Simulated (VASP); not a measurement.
# YSn3 (Fm-3m) in VASP: further runs

The runs below take YSn3 through single point, relaxation of volume and atoms at fixed shape, with PBEsol.

Everything below comes from runs of VASP 6.6.1. Logs are shortened: lines on timing, memory, paths and dates and some standing lists are left out, and cuts for length are marked.

### Step 1. The cell of the first run

It takes space group Fm-3m (No. 225, cubic). Conventional cell: a = 7.528 Å, b = 7.528 Å, c = 7.528 Å, α = 90.00°, β = 90.00°, γ = 90.00°. Within 4.3 Å of Y (site symmetry m-3m) lie 14 Sn at 3.26 to 3.76 Å. Sn (site symmetry m-3m) has 8 Sn at 3.26 Å and 6 Y at 3.76 Å within 4.3 Å. Within 4.3 Å of Sn (site symmetry -43m) lie 4 Y at 3.26 Å and 10 Sn at 3.26 to 3.76 Å.

### Step 2. Single point, PBEsol

The input, INCAR:

```
SYSTEM = YSn3
PREC = Accurate
ENCUT = 520
EDIFF = 1E-6
ISMEAR = 1
SIGMA = 0.1
LREAL = .FALSE.
LASPH = .TRUE.
NELM = 100
ALGO = Normal
ISIF = 2
LWAVE = .FALSE.
LCHARG = .FALSE.
GGA = PS
NBANDS = 34
```

The input, KPOINTS:

```
regular mesh
0
G
  9 9 9
  0 0 0
```

The input, POSCAR:

```
YSn3
1.0
    0.0000000000      3.7641588789      3.7641588789
    3.7641588789      0.0000000000      3.7641588789
    3.7641588789      3.7641588789      0.0000000000
Y Sn
1 3
Direct
    0.0000000000      0.0000000000      0.0000000000
    0.5000000000      0.5000000000      0.5000000000
    0.2500000000      0.2500000000      0.2500000000
    0.7500000000      0.7500000000      0.7500000000
```

Potentials or basis: VASP PAW PBE potentials, release 64 (Y_sv, Sn_d).

Started as:

```bash
$ cat potpaw_PBE.64/Y_sv/POTCAR potpaw_PBE.64/Sn_d/POTCAR > POTCAR
$ mpirun -np 1 vasp_std > vasp.out
```

OUTCAR:

```text
SYSTEM = YSn3
   PREC = Accurate
   ENCUT = 520
   EDIFF = 1E-6
   ISMEAR = 1
   LREAL = .FALSE.
   LASPH = .TRUE.
   NELM = 100
   ISIF = 2
   GGA = PS

 ion  position               nearest neighbor table
   1  0.000  0.000  0.000-   4 3.26   4 3.26   4 3.26   3 3.26   4 3.26   3 3.26   3 3.26   3 3.26
                             2 3.76   2 3.76   2 3.76   2 3.76   2 3.76   2 3.76
   2  0.500  0.500  0.500-   3 3.26   3 3.26   3 3.26   3 3.26   4 3.26   4 3.26   4 3.26   4 3.26
                             1 3.76   1 3.76   1 3.76   1 3.76   1 3.76   1 3.76
   3  0.250  0.250  0.250-   1 3.26   1 3.26   1 3.26   1 3.26   2 3.26   2 3.26   2 3.26   2 3.26

   4  0.750  0.750  0.750-   2 3.26   2 3.26   2 3.26   1 3.26   2 3.26   1 3.26   1 3.26   1 3.26

  LATTYP: Found a face centered cubic cell.
 ALAT       =     7.5283177578

  Lattice vectors:

 A1 = (   0.0000000000,   3.7641588789,   3.7641588789)
 A2 = (   3.7641588789,   0.0000000000,   3.7641588789)
 A3 = (   3.7641588789,   3.7641588789,   0.0000000000)

Analysis of symmetry for initial positions (statically):
=====================================================================
 Subroutine PRICEL returns:
 Original cell was already a primitive cell.

 Routine SETGRP: Setting up the symmetry group for a
 face centered cubic supercell.

 Subroutine GETGRP returns: Found 48 space group operations
 (whereof 48 operations were pure point group operations)
 out of a pool of 48 trial point group operations.

The static configuration has the point symmetry O_h .

Analysis of symmetry for dynamics (positions and initial velocities):
=====================================================================
 Subroutine PRICEL returns:
 Original cell was already a primitive cell.

 Routine SETGRP: Setting up the symmetry group for a
 face centered cubic supercell.

 Subroutine GETGRP returns: Found 48 space group operations
 (whereof 48 operations were pure point group operations)
 out of a pool of 48 trial point group operations.

The dynamic configuration has the point symmetry O_h .

 Subroutine INISYM returns: Found 48 space group operations
 (whereof 48 operations are pure point group operations),
 and found     1 'primitive' translations

----------------------------------------------------------------------------------------

                                     Primitive cell

  volume of cell :     106.6679

  direct lattice vectors                    reciprocal lattice vectors
     0.000000000  3.764158879  3.764158879    -0.132831800  0.132831800  0.132831800
     3.764158879  0.000000000  3.764158879     0.132831800 -0.132831800  0.132831800
     3.764158879  3.764158879  0.000000000     0.132831800  0.132831800 -0.132831800

  length of vectors
     5.323324537  5.323324537  5.323324537     0.230071427  0.230071427  0.230071427

  position of ions in fractional coordinates (direct lattice)
     0.000000000  0.000000000  0.000000000
     0.500000000  0.500000000  0.500000000
     0.250000000  0.250000000  0.250000000
     0.750000000  0.750000000  0.750000000

  ion indices of the primitive-cell ions
   primitive index   ion index
                 1           1
                 2           2
                 3           3
                 4           4

----------------------------------------------------------------------------------------

 KPOINTS: regular mesh

Automatic generation of k-mesh.
 Grid dimensions read from file:
 generate k-points for:    9    9    9

 Generating k-lattice:

  Cartesian coordinates                     Fractional coordinates (reciprocal lattice)
    -0.014759089  0.014759089  0.014759089     0.111111111  0.000000000  0.000000000
     0.014759089 -0.014759089  0.014759089     0.000000000  0.111111111  0.000000000
     0.014759089  0.014759089 -0.014759089     0.000000000  0.000000000  0.111111111

  Length of vectors
     0.025563492  0.025563492  0.025563492

  Shift w.r.t. Gamma in fractional coordinates (k-lattice)
     0.000000000  0.000000000  0.000000000

 Subroutine IBZKPT returns following result:
 ===========================================

 Found     35 irreducible k-points:

 Following reciprocal coordinates:
            Coordinates               Weight
  0.000000  0.000000  0.000000      1.000000
  0.111111  0.000000  0.000000      8.000000
  0.222222  0.000000  0.000000      8.000000
  0.333333  0.000000  0.000000      8.000000
  0.444444  0.000000  0.000000      8.000000
  0.111111  0.111111  0.000000      6.000000
[... 16 lines left out ...]
 -0.333333  0.333333  0.000000     12.000000
  0.444444  0.444444  0.000000      6.000000
 [... further k-points ...]
   k-points           NKPTS =     35   k-points in BZ     NKDIM =     35   number of bands    NBANDS=     34
   number of dos      NEDOS =    301   number of ions     NIONS =      4
   total plane-waves  NPLWV =  64000
   dimension x,y,z NGX =    40 NGY =   40 NGZ =   40
   dimension x,y,z NGXF=    80 NGYF=   80 NGZF=   80
   ions per type =               1   3
   NGX,Y,Z   is equivalent  to a cutoff of  12.49, 12.49, 12.49 a.u.
   NGXF,Y,Z  is equivalent  to a cutoff of  24.98, 24.98, 24.98 a.u.
 SYSTEM =  YSn3
   PREC   = accura    normal or accurate (medium, high low for compatibility)
   ISTART =      0    job   : 0-new  1-cont  2-samecut
   ICHARG =      2    charge: 1-file 2-atom 10-const
   ISPIN  =      1    spin polarized calculation?
   LNONCOLLINEAR =      F non collinear calculations
   LSORBIT =      F    spin-orbit coupling
   LASPH  =      T    aspherical Exc in radial PAW
   ENCUT  =  520.0 eV  38.22 Ry    6.18 a.u.   9.90  9.90  9.90*2*pi/ulx,y,z
   NELM   =    100;   NELMIN=  2; NELMDL= -5     # of ELM steps
   EDIFF  = 0.1E-05   stopping-criterion for ELM
   LREAL  =      F    real-space projection
   EDIFFG = 0.1E-04   stopping-criterion for IOM
   NSW    =      0    number of steps for IOM
   IBRION =     -1    ionic relax: 0-MD 1-quasi-New 2-CG
   NFREE  =      0    steps in history (QN), initial steepest desc. (CG)
   ISIF   =      2    stress and relaxation
   ISYM   =      2    0-nonsym 1-usesym 2-fastsym
   POTIM  = 0.5000    time-step for ionic-motion
   TEBEG  =    0.0;   TEEND  =   0.0 temperature during run
   PSTRESS=    0.0 pullay stress
   NELECT =      53.0000    total number of electrons
   NUPDOWN=      -1.0000    fix difference up-down
   EMIN   =  10.00;   EMAX   =-10.00  energy-range for DOS
   EFERMI =   0.00;   METHOD = LEGACY
   ISMEAR =     1;   SIGMA  =   0.10  broadening in eV -4-tet -1-fermi 0-gaus
   EFERMI_NEDOS =   21; number of points for ismear=-14 and -15
   IALGO  =     38    algorithm
   IMIX   =      4    mixing-type and parameters
     AMIX     =   0.40;   BMIX     =  1.00
     AMIX_MAG =   1.60;   BMIX_MAG =  1.00
  volume/ion in A,a.u.               =      26.67       179.96
  Fermi-wavevector in a.u.,A,eV,Ry     =   1.296648  2.450310 22.875430  1.681297
  Thomas-Fermi vector in A             =   2.428091
   LORBIT       =      0    0 simple, 1 ext, 2 COOP (PROOUT), +10 PAW based schemes
   GGA     = PS    functional components
   LHFCALC =     F    Hartree Fock is set to
   AEXX    =    0.0000 exact exchange contribution
   IVDW    =     0    specifies the selected vdW correction
   LEPSILON=     F    determine dielectric tensor
   LRPA    =     F    only Hartree local field effects (RPA)
 non-spin polarized calculation
 Methfessel and Paxton  Order N= 1 SIGMA  =   0.10
  energy-cutoff  :      520.00
  volume of cell :      106.67
 maximum number of plane-waves:      2894
   NGX = 19   NGY = 19   NGZ = 19

 number of electron      53.0000014 magnetization

 Free energy of the ion-electron system (eV)
  ---------------------------------------------------
  ext. energy  EPLUGINS =         0.00000000
  ---------------------------------------------------
  free energy    TOTEN  =       -20.50687496 eV

  energy without entropy =      -20.50786458  energy(sigma->0) =      -20.50720483

 E-fermi :   7.2982     XC(G=0): -10.5360

 val. band max:        7.2908828322   @ k =   0.3333   0.1111   0.0000
 cond. band min:       7.3096740506   @ k =  -0.3333   0.1111   0.0000
 fundamental gap:      0.0187912184
 Fermi energy:         7.2982476945

 k-point     1 :       0.0000    0.0000    0.0000
  band No.  band energies     occupation
      1     -35.9317      2.00000
      2     -15.9653      2.00000
      3     -15.9653      2.00000
      4     -15.9653      2.00000
      5     -14.0400      2.00000
      6     -14.0400      2.00000
[... 26 lines left out ...]
     33       9.3849      0.00000
     34      12.2247      0.00000

 k-point     2 :       0.1111    0.0000    0.0000
  band No.  band energies     occupation
      1     -35.9317      2.00000
      2     -15.9653      2.00000
      3     -15.9653      2.00000
      4     -15.9652      2.00000
      5     -14.0412      2.00000
      6     -14.0412      2.00000
[... 26 lines left out ...]
     33       9.2972     -0.00000
     34      12.2767      0.00000

 k-point     3 :       0.2222    0.0000    0.0000
  band No.  band energies     occupation
      1     -35.9316      2.00000
      2     -15.9651      2.00000
      3     -15.9651      2.00000
      4     -15.9648      2.00000
      5     -14.0446      2.00000
      6     -14.0446      2.00000
[... 26 lines left out ...]
     33       9.3400      0.00000
     34      12.4363      0.00000

 k-point     4 :       0.3333    0.0000    0.0000
  band No.  band energies     occupation
      1     -35.9315      2.00000
      2     -15.9649      2.00000
      3     -15.9649      2.00000
      4     -15.9643      2.00000
      5     -14.0484      2.00000
      6     -14.0484      2.00000
[... 26 lines left out ...]
     33      10.2637      0.00000
     34      12.4014      0.00000

 k-point     5 :       0.4444    0.0000    0.0000
  band No.  band energies     occupation
      1     -35.9314      2.00000
      2     -15.9648      2.00000
      3     -15.9648      2.00000
      4     -15.9640      2.00000
      5     -14.0509      2.00000
      6     -14.0509      2.00000
[... 621 lines left out ...]
 k-point    22 :      -0.4444    0.3333    0.0000
  band No.  band energies     occupation
      1     -35.9314      2.00000
      2     -15.9645      2.00000
      3     -15.9625      2.00000
      4     -15.9622      2.00000
      5     -14.0575      2.00000
      6     -14.0523      2.00000
[... 26 lines left out ...]
     33      11.2894      0.00000
     34      11.7198      0.00000

 k-point    23 :      -0.3333    0.3333    0.0000
  band No.  band energies     occupation
      1     -35.9314      2.00000
      2     -15.9637      2.00000
      3     -15.9634      2.00000
      4     -15.9630      2.00000
      5     -14.0561      2.00000
      6     -14.0468      2.00000
[... 26 lines left out ...]
     33      11.5330      0.00000
     34      11.7139      0.00000

 k-point    24 :       0.4444    0.4444    0.0000
  band No.  band energies     occupation
      1     -35.9314      2.00000
      2     -15.9652      2.00000
      3     -15.9615      2.00000
      4     -15.9615      2.00000
      5     -14.0588      2.00000
      6     -14.0588      2.00000
[... 26 lines left out ...]
     33      10.7127      0.00000
     34      11.3404      0.00000

 [... further k-points ...]
[... 5 lines left out ...]
  --------------------------------------------------------------------------------------
  -------------------------------------------------------------------------------------
  Total       -0.0363881     -0.0363881     -0.0363881      0.0000000     -0.0000000      0.0000000
  in kB       -0.5465576     -0.5465576     -0.5465576      0.0000000     -0.0000000      0.0000000
  external PRESSURE =      -0.5465576 kB  Pullay stress =       0.0000000 kB

 VOLUME and BASIS-vectors are now :
 -----------------------------------------------------------------------------
  energy-cutoff  :      520.00
  volume of cell :      106.67
      direct lattice vectors                 reciprocal lattice vectors
     0.000000000  3.764158879  3.764158879    -0.132831800  0.132831800  0.132831800
     3.764158879  0.000000000  3.764158879     0.132831800 -0.132831800  0.132831800
     3.764158879  3.764158879  0.000000000     0.132831800  0.132831800 -0.132831800

 POSITION                                       TOTAL-FORCE (eV/Angst)
 -----------------------------------------------------------------------------------
      0.00000      0.00000      0.00000        -0.000000     -0.000000      0.000000
      3.76416      3.76416      3.76416        -0.000000     -0.000000      0.000000
      1.88208      1.88208      1.88208         0.000000      0.000000     -0.000000
      5.64624      5.64624      5.64624        -0.000000      0.000000      0.000000
 -----------------------------------------------------------------------------------
    total drift:                               -0.000000     -0.000000      0.000000

  FREE ENERGIE OF THE ION-ELECTRON SYSTEM (eV)
  ---------------------------------------------------
  free  energy   TOTEN  =       -20.5068749576 eV

  energy  without entropy=      -20.5078645842  energy(sigma->0) =      -20.50720483
```

Run time: 75 s. Hardware: 1 thread of Intel Xeon 6975P-C (Granite Rapids), shared host; peak memory 0.32 GiB.

Results:

- Free energy: -20.5069 eV
- Pressure: -0.1 GPa
- Band gap on the k mesh: zero (an odd number of electrons rules out a gap without spin polarisation)

Caveat: the PAW data sets were made with another functional, which shifts forces and pressure a little; spin-orbit coupling is left out, which moves the levels of the heavy elements.

### Step 3. Relaxation of volume and atoms at fixed shape, PBEsol

This run uses another cell than the first one, of 27.89 Å³/atom.

The input, INCAR:

```
SYSTEM = YSn3
PREC     = Accurate       ! precision mode
ENCUT    = 600            ! plane-wave cutoff, eV
EDIFF    = 1E-7           ! SCF threshold, eV
ISMEAR   = 1              ! smearing method
SIGMA    = 0.1            ! smearing width, eV
LREAL    = .FALSE.        ! projectors in reciprocal space
LASPH    = .TRUE.         ! aspherical terms in the spheres
NELM     = 100            ! most SCF steps
ALGO     = Normal         ! electronic algorithm
ISIF     = 8              ! what is computed and relaxed
LWAVE    = .FALSE.        ! write WAVECAR
LCHARG   = .FALSE.        ! write CHGCAR
GGA      = PS             ! functional
IBRION   = 2              ! ionic algorithm
NSW      = 60             ! ionic steps
EDIFFG   = -0.01          ! ionic threshold
```

The input, KPOINTS:

```
Automatic mesh
0
G
  9 9 9
  0 0 0
```

The input, POSCAR:

```
YSn3
1.0
    0.0000000000      3.8207880000      3.8207880000
    3.8207880000      0.0000000000      3.8207880000
    3.8207880000      3.8207880000      0.0000000000
Y Sn
1 3
Direct
    0.0000000000      0.0000000000      0.0000000000
    0.5000000000      0.5000000000      0.5000000000
    0.2500000000      0.2500000000      0.2500000000
    0.7500000000      0.7500000000      0.7500000000
```

Potentials or basis: VASP PAW PBE potentials, release 64 (Y_sv, Sn_d).

Started as:

```bash
$ cat potpaw_PBE.64/Y_sv/POTCAR potpaw_PBE.64/Sn_d/POTCAR > POTCAR
$ mpirun -np 1 vasp_std > vasp.out
```

OUTCAR:

```text
SYSTEM = YSn3
   PREC = Accurate
   ENCUT = 600
   EDIFF = 1E-7
   ISMEAR = 1
   LREAL = .FALSE.
   LASPH = .TRUE.
   NELM = 100
   ISIF = 8
   GGA = PS
   IBRION = 2
   NSW = 60
   EDIFFG = -0.01

 ion  position               nearest neighbor table
   1  0.000  0.000  0.000-   4 3.31   4 3.31   4 3.31   3 3.31   3 3.31   3 3.31   4 3.31   3 3.31
                             2 3.82   2 3.82   2 3.82   2 3.82   2 3.82   2 3.82
   2  0.500  0.500  0.500-   3 3.31   3 3.31   3 3.31   4 3.31   4 3.31   4 3.31   4 3.31   3 3.31
                             1 3.82   1 3.82   1 3.82   1 3.82   1 3.82   1 3.82
   3  0.250  0.250  0.250-   1 3.31   1 3.31   1 3.31   2 3.31   2 3.31   2 3.31   2 3.31   1 3.31

   4  0.750  0.750  0.750-   2 3.31   2 3.31   2 3.31   1 3.31   1 3.31   1 3.31   2 3.31   1 3.31

  LATTYP: Found a face centered cubic cell.
 ALAT       =     7.6415760000

  Lattice vectors:

 A1 = (   0.0000000000,   3.8207880000,   3.8207880000)
 A2 = (   3.8207880000,   0.0000000000,   3.8207880000)
 A3 = (   3.8207880000,   3.8207880000,   0.0000000000)

Analysis of symmetry for initial positions (statically):
=====================================================================
[... 185 lines left out ...]
  -------------------------------------------------------------------------------------
  Total       -1.6627779     -1.6627779     -1.6627779      0.0000000      0.0000000      0.0000000
  in kB      -23.8811930    -23.8811930    -23.8811930      0.0000000      0.0000000      0.0000000
  external PRESSURE =     -23.8811930 kB  Pullay stress =       0.0000000 kB
[... 63 lines left out ...]
--------------------------------------- Ionic step        3  -------------------------------------------

 number of electron      53.0000004 magnetization

 Free energy of the ion-electron system (eV)
  ---------------------------------------------------
  ext. energy  EPLUGINS =         0.00000000
  ---------------------------------------------------
  free energy    TOTEN  =       -20.50835772 eV

  energy without entropy =      -20.50934730  energy(sigma->0) =      -20.50868758

 E-fermi :   7.3002     XC(G=0): -10.5369

 val. band max:        7.2929233752   @ k =   0.3333   0.1111   0.0000
 cond. band min:       7.3115524166   @ k =  -0.3333   0.1111   0.0000
 fundamental gap:      0.0186290414
 Fermi energy:         7.3001551518

 k-point     1 :       0.0000    0.0000    0.0000
  band No.  band energies     occupation
      1     -35.9293      2.00000
      2     -15.9631      2.00000
      3     -15.9631      2.00000
      4     -15.9631      2.00000
      5     -14.0383      2.00000
      6     -14.0383      2.00000
[... 805 lines left out ...]
     30       9.9979      0.00000
     31      10.2879      0.00000

 [... further k-points ...]

------------------------ aborting loop because EDIFF is reached ----------------------------------------

  FORCE on cell =-STRESS in cart. coord.  units (eV):
  Direction    XX          YY          ZZ          XY          YZ          ZX
  --------------------------------------------------------------------------------------
  -------------------------------------------------------------------------------------
  Total        0.0005960      0.0005960      0.0005960      0.0000000      0.0000000      0.0000000
  in kB        0.0089533      0.0089533      0.0089533      0.0000000      0.0000000      0.0000000
  external PRESSURE =       0.0089533 kB  Pullay stress =       0.0000000 kB
[... 19 lines left out ...]
  FREE ENERGIE OF THE ION-ELECTRON SYSTEM (eV)
  ---------------------------------------------------
  free  energy   TOTEN  =       -20.5083577242 eV

  energy  without entropy=      -20.5093472963  energy(sigma->0) =      -20.50868758

 reached required accuracy - stopping structural energy minimisation
```

Run time: 4.3 min. Hardware: 1 thread of Intel Xeon 6975P-C (Granite Rapids), shared host; peak memory 0.45 GiB.

Results:

```yaml
Free_energy: -20.5084 eV
Relaxed_volume: 26.66 Å³/atom
Relaxed_cell: a = 5.323 Å, b = 5.323 Å, c = 5.323 Å, α = 60.00°, β = 60.00°, γ = 60.00°
Space_group_after_relaxing_to_0.1_Å: Fm-3m (No. 225)
Energy_gained_by_relaxing: 9.5 meV/atom
Ionic_steps: 3
Pressure_after_relaxing: 0.0 GPa
Band_gap_on_the_k_mesh: zero (an odd number of electrons rules out a gap without spin polarisation)
```

The path:
| step | energy change (eV) | largest force (eV/Å) | pressure (GPa) | volume (Å³) |
| --- | --- | --- | --- | --- |
| 1 | 0.0000 | 0.0000 | -2.39 | 111.55 |
| 2 | -0.0331 | 0.0000 | 0.97 | 104.98 |
| 3 | -0.0381 | 0.0000 | 0.00 | 106.65 |

Final structure:
```
Y Sn
1.0
     0.00000    3.76393    3.76393
     3.76393    0.00000    3.76393
     3.76393    3.76393    0.00000
Y Sn
1 3
Cartesian
  0.0000 0.0000 0.0000
  3.7639 3.7639 3.7639
  1.8820 1.8820 1.8820
  5.6459 5.6459 5.6459
```

Levels at points of the mesh, in eV from the Fermi level:
| k point | band 23 | band 24 | band 25 | band 26 | band 27 | band 28 | band 29 | band 30 | band 31 |
| --- | --- | --- | --- | --- | --- | --- | --- | --- | --- |
| (0.00, 0.00, 0.00) | -2.61 | -2.61 | -2.61 | -1.08 | -1.08 | -1.08 | 0.64 | 0.64 | 2.09 |

Caveat: the PAW data sets were made with another functional, which shifts forces and pressure a little; spin-orbit coupling is left out, which moves the levels of the heavy elements.
